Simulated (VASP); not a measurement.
# ScGa3 (Pm-3m) in VASP: notebook

The runs below take ScGa3 through single point, relaxation of cell and atoms, with PBEsol.

All numbers are computed with VASP 6.6.1; they aren't measurements. Logs are shortened: lines on timing, memory, paths and dates and some standing lists are left out, and cuts for length are marked.

### Step 1. The cell of the first run

Symmetry: Pm-3m, No. 221, cubic system. Conventional cell: a = 4.048 Å, b = 4.048 Å, c = 4.048 Å, α = 90.00°, β = 90.00°, γ = 90.00°. Within 3.8 Å of Sc (site symmetry m-3m) lie 12 Ga at 2.86 Å. Ga (site symmetry 4/mmm) has 4 Sc at 2.86 Å and 8 Ga at 2.86 Å within 3.8 Å.

### Step 2. Single point, PBEsol

File INCAR:

```
SYSTEM = ScGa3
PREC = Accurate
ENCUT = 500
EDIFF = 1E-6
ISMEAR = -1
SIGMA = 0.1
LREAL = .False.
LASPH = .True.
NELM = 120
ALGO = Normal
ISIF = 2
LWAVE = .False.
LCHARG = .False.
GGA = PS
NBANDS = 33
GGA_COMPAT = .False.
```

File KPOINTS:

```
regular mesh
0
Gamma
  7 7 7
  0 0 0
```

File POSCAR:

```
ScGa3
1.0
    4.0478880209      0.0000000000      0.0000000000
    0.0000000000      4.0478880209      0.0000000000
    0.0000000000      0.0000000000      4.0478880209
Sc Ga
1 3
Direct
    0.0000000000      0.0000000000      0.0000000000
    0.0000000000      0.5000000000      0.5000000000
    0.5000000000      0.0000000000      0.5000000000
    0.5000000000      0.5000000000      0.0000000000
```

Potentials or basis: VASP PAW PBE potentials, release 64 (Sc_sv, Ga_d).

On the command line:

```
$ cat potpaw_PBE.64/Sc_sv/POTCAR potpaw_PBE.64/Ga_d/POTCAR > POTCAR
$ mpirun -np 1 vasp_std > vasp.out
```

OUTCAR:

```text
SYSTEM = ScGa3
   PREC = Accurate
   ENCUT = 500
   EDIFF = 1E-6
   ISMEAR = -1
   LREAL = .False.
   LASPH = .True.
   NELM = 120
   ISIF = 2
   GGA = PS

 ion  position               nearest neighbor table
   1  0.000  0.000  0.000-   2 2.86   3 2.86   4 2.86   2 2.86   3 2.86   2 2.86   4 2.86   2 2.86
                             3 2.86   4 2.86   3 2.86   4 2.86
   2  0.000  0.500  0.500-   1 2.86   3 2.86   4 2.86   1 2.86   4 2.86   1 2.86   3 2.86   1 2.86
                             3 2.86   4 2.86   4 2.86   3 2.86
   3  0.500  0.000  0.500-   1 2.86   2 2.86   4 2.86   1 2.86   4 2.86   2 2.86   4 2.86   4 2.86
                             1 2.86   2 2.86   1 2.86   2 2.86
   4  0.500  0.500  0.000-   1 2.86   2 2.86   3 2.86   2 2.86   3 2.86   1 2.86   3 2.86   3 2.86
                             1 2.86   2 2.86   2 2.86   1 2.86

  LATTYP: Found a simple cubic cell.
 ALAT       =     4.0478880209

  Lattice vectors:

 A1 = (   4.0478880209,   0.0000000000,   0.0000000000)
 A2 = (   0.0000000000,   4.0478880209,   0.0000000000)
 A3 = (   0.0000000000,   0.0000000000,   4.0478880209)

Analysis of symmetry for initial positions (statically):
=====================================================================
 Subroutine PRICEL returns:
 Original cell was already a primitive cell.

 Routine SETGRP: Setting up the symmetry group for a
 simple cubic supercell.

 Subroutine GETGRP returns: Found 48 space group operations
 (whereof 48 operations were pure point group operations)
 out of a pool of 48 trial point group operations.

The static configuration has the point symmetry O_h .

Analysis of symmetry for dynamics (positions and initial velocities):
=====================================================================
 Subroutine PRICEL returns:
 Original cell was already a primitive cell.

 Routine SETGRP: Setting up the symmetry group for a
 simple cubic supercell.

 Subroutine GETGRP returns: Found 48 space group operations
 (whereof 48 operations were pure point group operations)
 out of a pool of 48 trial point group operations.

The dynamic configuration has the point symmetry O_h .

 Subroutine INISYM returns: Found 48 space group operations
 (whereof 48 operations are pure point group operations),
 and found     1 'primitive' translations

----------------------------------------------------------------------------------------

                                     Primitive cell

  volume of cell :      66.3263

  direct lattice vectors                    reciprocal lattice vectors
     4.047888021  0.000000000  0.000000000     0.247042407  0.000000000  0.000000000
     0.000000000  4.047888021  0.000000000     0.000000000  0.247042407  0.000000000
     0.000000000  0.000000000  4.047888021     0.000000000  0.000000000  0.247042407

  length of vectors
     4.047888021  4.047888021  4.047888021     0.247042407  0.247042407  0.247042407

  position of ions in fractional coordinates (direct lattice)
     0.000000000  0.000000000  0.000000000
     0.000000000  0.500000000  0.500000000
     0.500000000  0.000000000  0.500000000
     0.500000000  0.500000000  0.000000000

  ion indices of the primitive-cell ions
   primitive index   ion index
                 1           1
                 2           2
                 3           3
                 4           4

----------------------------------------------------------------------------------------

 KPOINTS: regular mesh

Automatic generation of k-mesh.
 Grid dimensions read from file:
 generate k-points for:    7    7    7

 Generating k-lattice:

  Cartesian coordinates                     Fractional coordinates (reciprocal lattice)
     0.035291772  0.000000000  0.000000000     0.142857143  0.000000000  0.000000000
     0.000000000  0.035291772  0.000000000     0.000000000  0.142857143  0.000000000
     0.000000000  0.000000000  0.035291772     0.000000000  0.000000000  0.142857143

  Length of vectors
     0.035291772  0.035291772  0.035291772

  Shift w.r.t. Gamma in fractional coordinates (k-lattice)
     0.000000000  0.000000000  0.000000000

 Subroutine IBZKPT returns following result:
 ===========================================

 Found     20 irreducible k-points:

 Following reciprocal coordinates:
            Coordinates               Weight
  0.000000  0.000000  0.000000      1.000000
  0.142857  0.000000  0.000000      6.000000
  0.285714  0.000000  0.000000      6.000000
  0.428571  0.000000  0.000000      6.000000
  0.142857  0.142857  0.000000     12.000000
  0.285714  0.142857  0.000000     24.000000
[... 12 lines left out ...]
  0.428571  0.428571  0.285714     24.000000
  0.428571  0.428571  0.428571      8.000000
   k-points           NKPTS =     20   k-points in BZ     NKDIM =     20   number of bands    NBANDS=     33
   number of dos      NEDOS =    301   number of ions     NIONS =      4
   total plane-waves  NPLWV =  27000
   dimension x,y,z NGX =    30 NGY =   30 NGZ =   30
   dimension x,y,z NGXF=    60 NGYF=   60 NGZF=   60
   ions per type =               1   3
   NGX,Y,Z   is equivalent  to a cutoff of  12.32, 12.32, 12.32 a.u.
   NGXF,Y,Z  is equivalent  to a cutoff of  24.64, 24.64, 24.64 a.u.
 SYSTEM =  ScGa3
   PREC   = accura    normal or accurate (medium, high low for compatibility)
   ISTART =      0    job   : 0-new  1-cont  2-samecut
   ICHARG =      2    charge: 1-file 2-atom 10-const
   ISPIN  =      1    spin polarized calculation?
   LNONCOLLINEAR =      F non collinear calculations
   LSORBIT =      F    spin-orbit coupling
   LASPH  =      T    aspherical Exc in radial PAW
   ENCUT  =  500.0 eV  36.75 Ry    6.06 a.u.   7.38  7.38  7.38*2*pi/ulx,y,z
   NELM   =    120;   NELMIN=  2; NELMDL= -5     # of ELM steps
   EDIFF  = 0.1E-05   stopping-criterion for ELM
   LREAL  =      F    real-space projection
   EDIFFG = 0.1E-04   stopping-criterion for IOM
   NSW    =      0    number of steps for IOM
   IBRION =     -1    ionic relax: 0-MD 1-quasi-New 2-CG
   NFREE  =      0    steps in history (QN), initial steepest desc. (CG)
   ISIF   =      2    stress and relaxation
   ISYM   =      2    0-nonsym 1-usesym 2-fastsym
   POTIM  = 0.5000    time-step for ionic-motion
   TEBEG  =    0.0;   TEEND  =   0.0 temperature during run
   PSTRESS=    0.0 pullay stress
   NELECT =      50.0000    total number of electrons
   NUPDOWN=      -1.0000    fix difference up-down
   EMIN   =  10.00;   EMAX   =-10.00  energy-range for DOS
   EFERMI =   0.00;   METHOD = LEGACY
   ISMEAR =    -1;   SIGMA  =   0.10  broadening in eV -4-tet -1-fermi 0-gaus
   EFERMI_NEDOS =   21; number of points for ismear=-14 and -15
   IALGO  =     38    algorithm
   IMIX   =      4    mixing-type and parameters
     AMIX     =   0.40;   BMIX     =  1.00
     AMIX_MAG =   1.60;   BMIX_MAG =  1.00
  volume/ion in A,a.u.               =      16.58       111.90
  Fermi-wavevector in a.u.,A,eV,Ry     =   1.489943  2.815584 30.203986  2.219930
  Thomas-Fermi vector in A             =   2.602788
   LORBIT       =      0    0 simple, 1 ext, 2 COOP (PROOUT), +10 PAW based schemes
   GGA     = PS    functional components
   LHFCALC =     F    Hartree Fock is set to
   AEXX    =    0.0000 exact exchange contribution
   IVDW    =     0    specifies the selected vdW correction
   LEPSILON=     F    determine dielectric tensor
   LRPA    =     F    only Hartree local field effects (RPA)
 non-spin polarized calculation
  energy-cutoff  :      500.00
  volume of cell :       66.33
 maximum number of plane-waves:      1743
 NGX is ok and might be reduce to    30
   NGX = 15   NGY = 15   NGZ = 15

 number of electron      50.0000062 magnetization

 Free energy of the ion-electron system (eV)
  ---------------------------------------------------
  ext. energy  EPLUGINS =         0.00000000
  ---------------------------------------------------
  free energy    TOTEN  =       -18.88370400 eV

  energy without entropy =      -18.82021015  energy(sigma->0) =      -18.85195707

 E-fermi :   6.5960     XC(G=0): -11.8035

 val. band max:        6.5800072529   @ k =   0.4286   0.2857   0.0000
 cond. band min:       6.6098861507   @ k =   0.2857   0.1429   0.1429
 fundamental gap:      0.0298788978
 Fermi energy:         6.5959599322

 k-point     1 :       0.0000    0.0000    0.0000
  band No.  band energies     occupation
      1     -42.3589      2.00000
      2     -21.1433      2.00000
      3     -21.1433      2.00000
      4     -21.1433      2.00000
      5      -8.5314      2.00000
      6      -8.5029      2.00000
[... 25 lines left out ...]
     32      11.7161      0.00000
     33      11.7161      0.00000

 k-point     2 :       0.1429    0.0000    0.0000
  band No.  band energies     occupation
      1     -42.3586      2.00000
      2     -21.1507      2.00000
      3     -21.1431      2.00000
      4     -21.1431      2.00000
      5      -8.5124      2.00000
      6      -8.4972      2.00000
[... 25 lines left out ...]
     32      11.9413      0.00000
     33      11.9418      0.00000

 k-point     3 :       0.2857    0.0000    0.0000
  band No.  band energies     occupation
      1     -42.3579      2.00000
      2     -21.1674      2.00000
      3     -21.1425      2.00000
      4     -21.1425      2.00000
      5      -8.4835      2.00000
      6      -8.4632      2.00000
[... 25 lines left out ...]
     32      11.5931      0.00000
     33      12.0081      0.00000

 k-point     4 :       0.4286    0.0000    0.0000
  band No.  band energies     occupation
      1     -42.3574      2.00000
      2     -21.1807      2.00000
      3     -21.1420      2.00000
      4     -21.1420      2.00000
      5      -8.4715      2.00000
      6      -8.4120      2.00000
[... 529 lines left out ...]
     32      12.3180      0.00000
     33      12.9958      0.00000

 k-point    19 :       0.4286    0.4286    0.2857
  band No.  band energies     occupation
      1     -42.3551      2.00000
      2     -21.1712      2.00000
      3     -21.1707      2.00000
      4     -21.1588      2.00000
      5      -8.4174      2.00000
      6      -8.3863      2.00000
[... 25 lines left out ...]
     32      11.1746      0.00000
     33      14.1029      0.00000

 k-point    20 :       0.4286    0.4286    0.4286
  band No.  band energies     occupation
      1     -42.3546      2.00000
      2     -21.1693      2.00000
      3     -21.1686      2.00000
      4     -21.1686      2.00000
      5      -8.4251      2.00000
      6      -8.4080      2.00000
[... 25 lines left out ...]
     32      10.6155      0.00000
     33      16.4642      0.00000

------------------------ aborting loop because EDIFF is reached ----------------------------------------

  FORCE on cell =-STRESS in cart. coord.  units (eV):
  Direction    XX          YY          ZZ          XY          YZ          ZX
  --------------------------------------------------------------------------------------
  -------------------------------------------------------------------------------------
  Total        0.0862773      0.0862773      0.0862773      0.0000000     -0.0000000     -0.0000000
  in kB        2.0841153      2.0841153      2.0841153      0.0000000     -0.0000000     -0.0000000
  external PRESSURE =       2.0841153 kB  Pullay stress =       0.0000000 kB

 VOLUME and BASIS-vectors are now :
 -----------------------------------------------------------------------------
  energy-cutoff  :      500.00
  volume of cell :       66.33
      direct lattice vectors                 reciprocal lattice vectors
     4.047888021  0.000000000  0.000000000     0.247042407  0.000000000  0.000000000
     0.000000000  4.047888021  0.000000000     0.000000000  0.247042407  0.000000000
     0.000000000  0.000000000  4.047888021     0.000000000  0.000000000  0.247042407

 POSITION                                       TOTAL-FORCE (eV/Angst)
 -----------------------------------------------------------------------------------
      0.00000      0.00000      0.00000         0.000000      0.000000      0.000000
      0.00000      2.02394      2.02394         0.000000      0.000000      0.000000
      2.02394      0.00000      2.02394         0.000000      0.000000      0.000000
      2.02394      2.02394      0.00000         0.000000      0.000000      0.000000
 -----------------------------------------------------------------------------------
    total drift:                                0.000000      0.000000     -0.000000

  FREE ENERGIE OF THE ION-ELECTRON SYSTEM (eV)
  ---------------------------------------------------
  free  energy   TOTEN  =       -18.8837040000 eV

  energy  without entropy=      -18.8202101460  energy(sigma->0) =      -18.85195707
```

It took 80 s on 1 thread of Intel Xeon 8259CL, shared host; peak memory 0.18 GiB.

What came out:

```yaml
Free_energy: -18.8837 eV
Pressure: 0.2 GPa
Band_gap_on_the_k_mesh: zero (bands 25 and 26 overlap by 3.09 eV)
```

Caveat: the PAW data sets were made with another functional, which shifts forces and pressure a little.

### Step 3. Relaxation of cell and atoms, PBEsol

This run uses another cell than the first one, of 17.17 Å³/atom.

File INCAR:

```
PREC = Accurate
ENCUT = 500
EDIFF = 1E-7
ISMEAR = -1
SIGMA = 0.1
LREAL = F
LASPH = T
NELM = 120
ALGO = Normal
ISIF = 3
LWAVE = F
LCHARG = F
GGA = PS
IBRION = 2
NSW = 80
EDIFFG = -0.05
GGA_COMPAT = F
NELMIN = 4
```

File KPOINTS:

```
Automatic mesh
0
Gamma
  7 7 7
```

File POSCAR:

```
ScGa3
1.0
    4.0950000000      0.0000000000      0.0000000000
    0.0000000000      4.0950000000      0.0000000000
    0.0000000000      0.0000000000      4.0950000000
Sc Ga
1 3
Direct
    0.0000000000      0.0000000000      0.0000000000
    0.0000000000      0.5000000000      0.5000000000
    0.5000000000      0.0000000000      0.5000000000
    0.5000000000      0.5000000000      0.0000000000
```

Potentials or basis: VASP PAW PBE potentials, release 64 (Sc_sv, Ga_d).

On the command line:

```
$ cat potpaw_PBE.64/Sc_sv/POTCAR potpaw_PBE.64/Ga_d/POTCAR > POTCAR
$ mpirun -np 1 vasp_std > vasp.out
```

It took 2.2 min on 1 thread of Intel Xeon 8259CL, shared host; peak memory 0.19 GiB.

It converged, with:

```
Free energy                           : -18.8839 eV
Relaxed volume                        : 16.52 Å³/atom
Relaxed cell                          : a = 4.043 Å, b = 4.043 Å, c = 4.043 Å, α = 90.00°, β = 90.00°, γ = 90.00°
Space group after relaxing (to 0.1 Å) : Pm-3m (No. 221)
Energy gained by relaxing             : 4.3 meV/atom
Ionic steps                           : 2
Pressure after relaxing               : 0.4 GPa
Band gap on the k mesh                : zero (bands 25 and 26 overlap by 3.10 eV)
```

The path:
```tsv
step	energy change (eV)	largest force (eV/Å)	pressure (GPa)	volume (Å³)
1	0.0000	0.0000	-2.45	68.67
2	-0.0171	0.0000	0.43	66.10
```

Final structure:
```xyz
4
Lattice="4.0432 0.0000 0.0000 0.0000 4.0432 0.0000 0.0000 0.0000 4.0432" Properties=species:S:1:pos:R:3 pbc="T T T"
Sc    0.0000    0.0000    0.0000
Ga    0.0000    2.0216    2.0216
Ga    2.0216    0.0000    2.0216
Ga    2.0216    2.0216    0.0000
```

Levels at points of the mesh, in eV from the Fermi level:
| k point | band 23 | band 24 | band 25 | band 26 | band 27 | band 28 |
| --- | --- | --- | --- | --- | --- | --- |
| (0.00, 0.00, 0.00) | -2.01 | -2.01 | -2.01 | 1.82 | 1.82 | 1.82 |

Caveat: the PAW data sets were made with another functional, which shifts forces and pressure a little.

The gap in the log of VASP goes by the Fermi energy; the results here count the filled bands.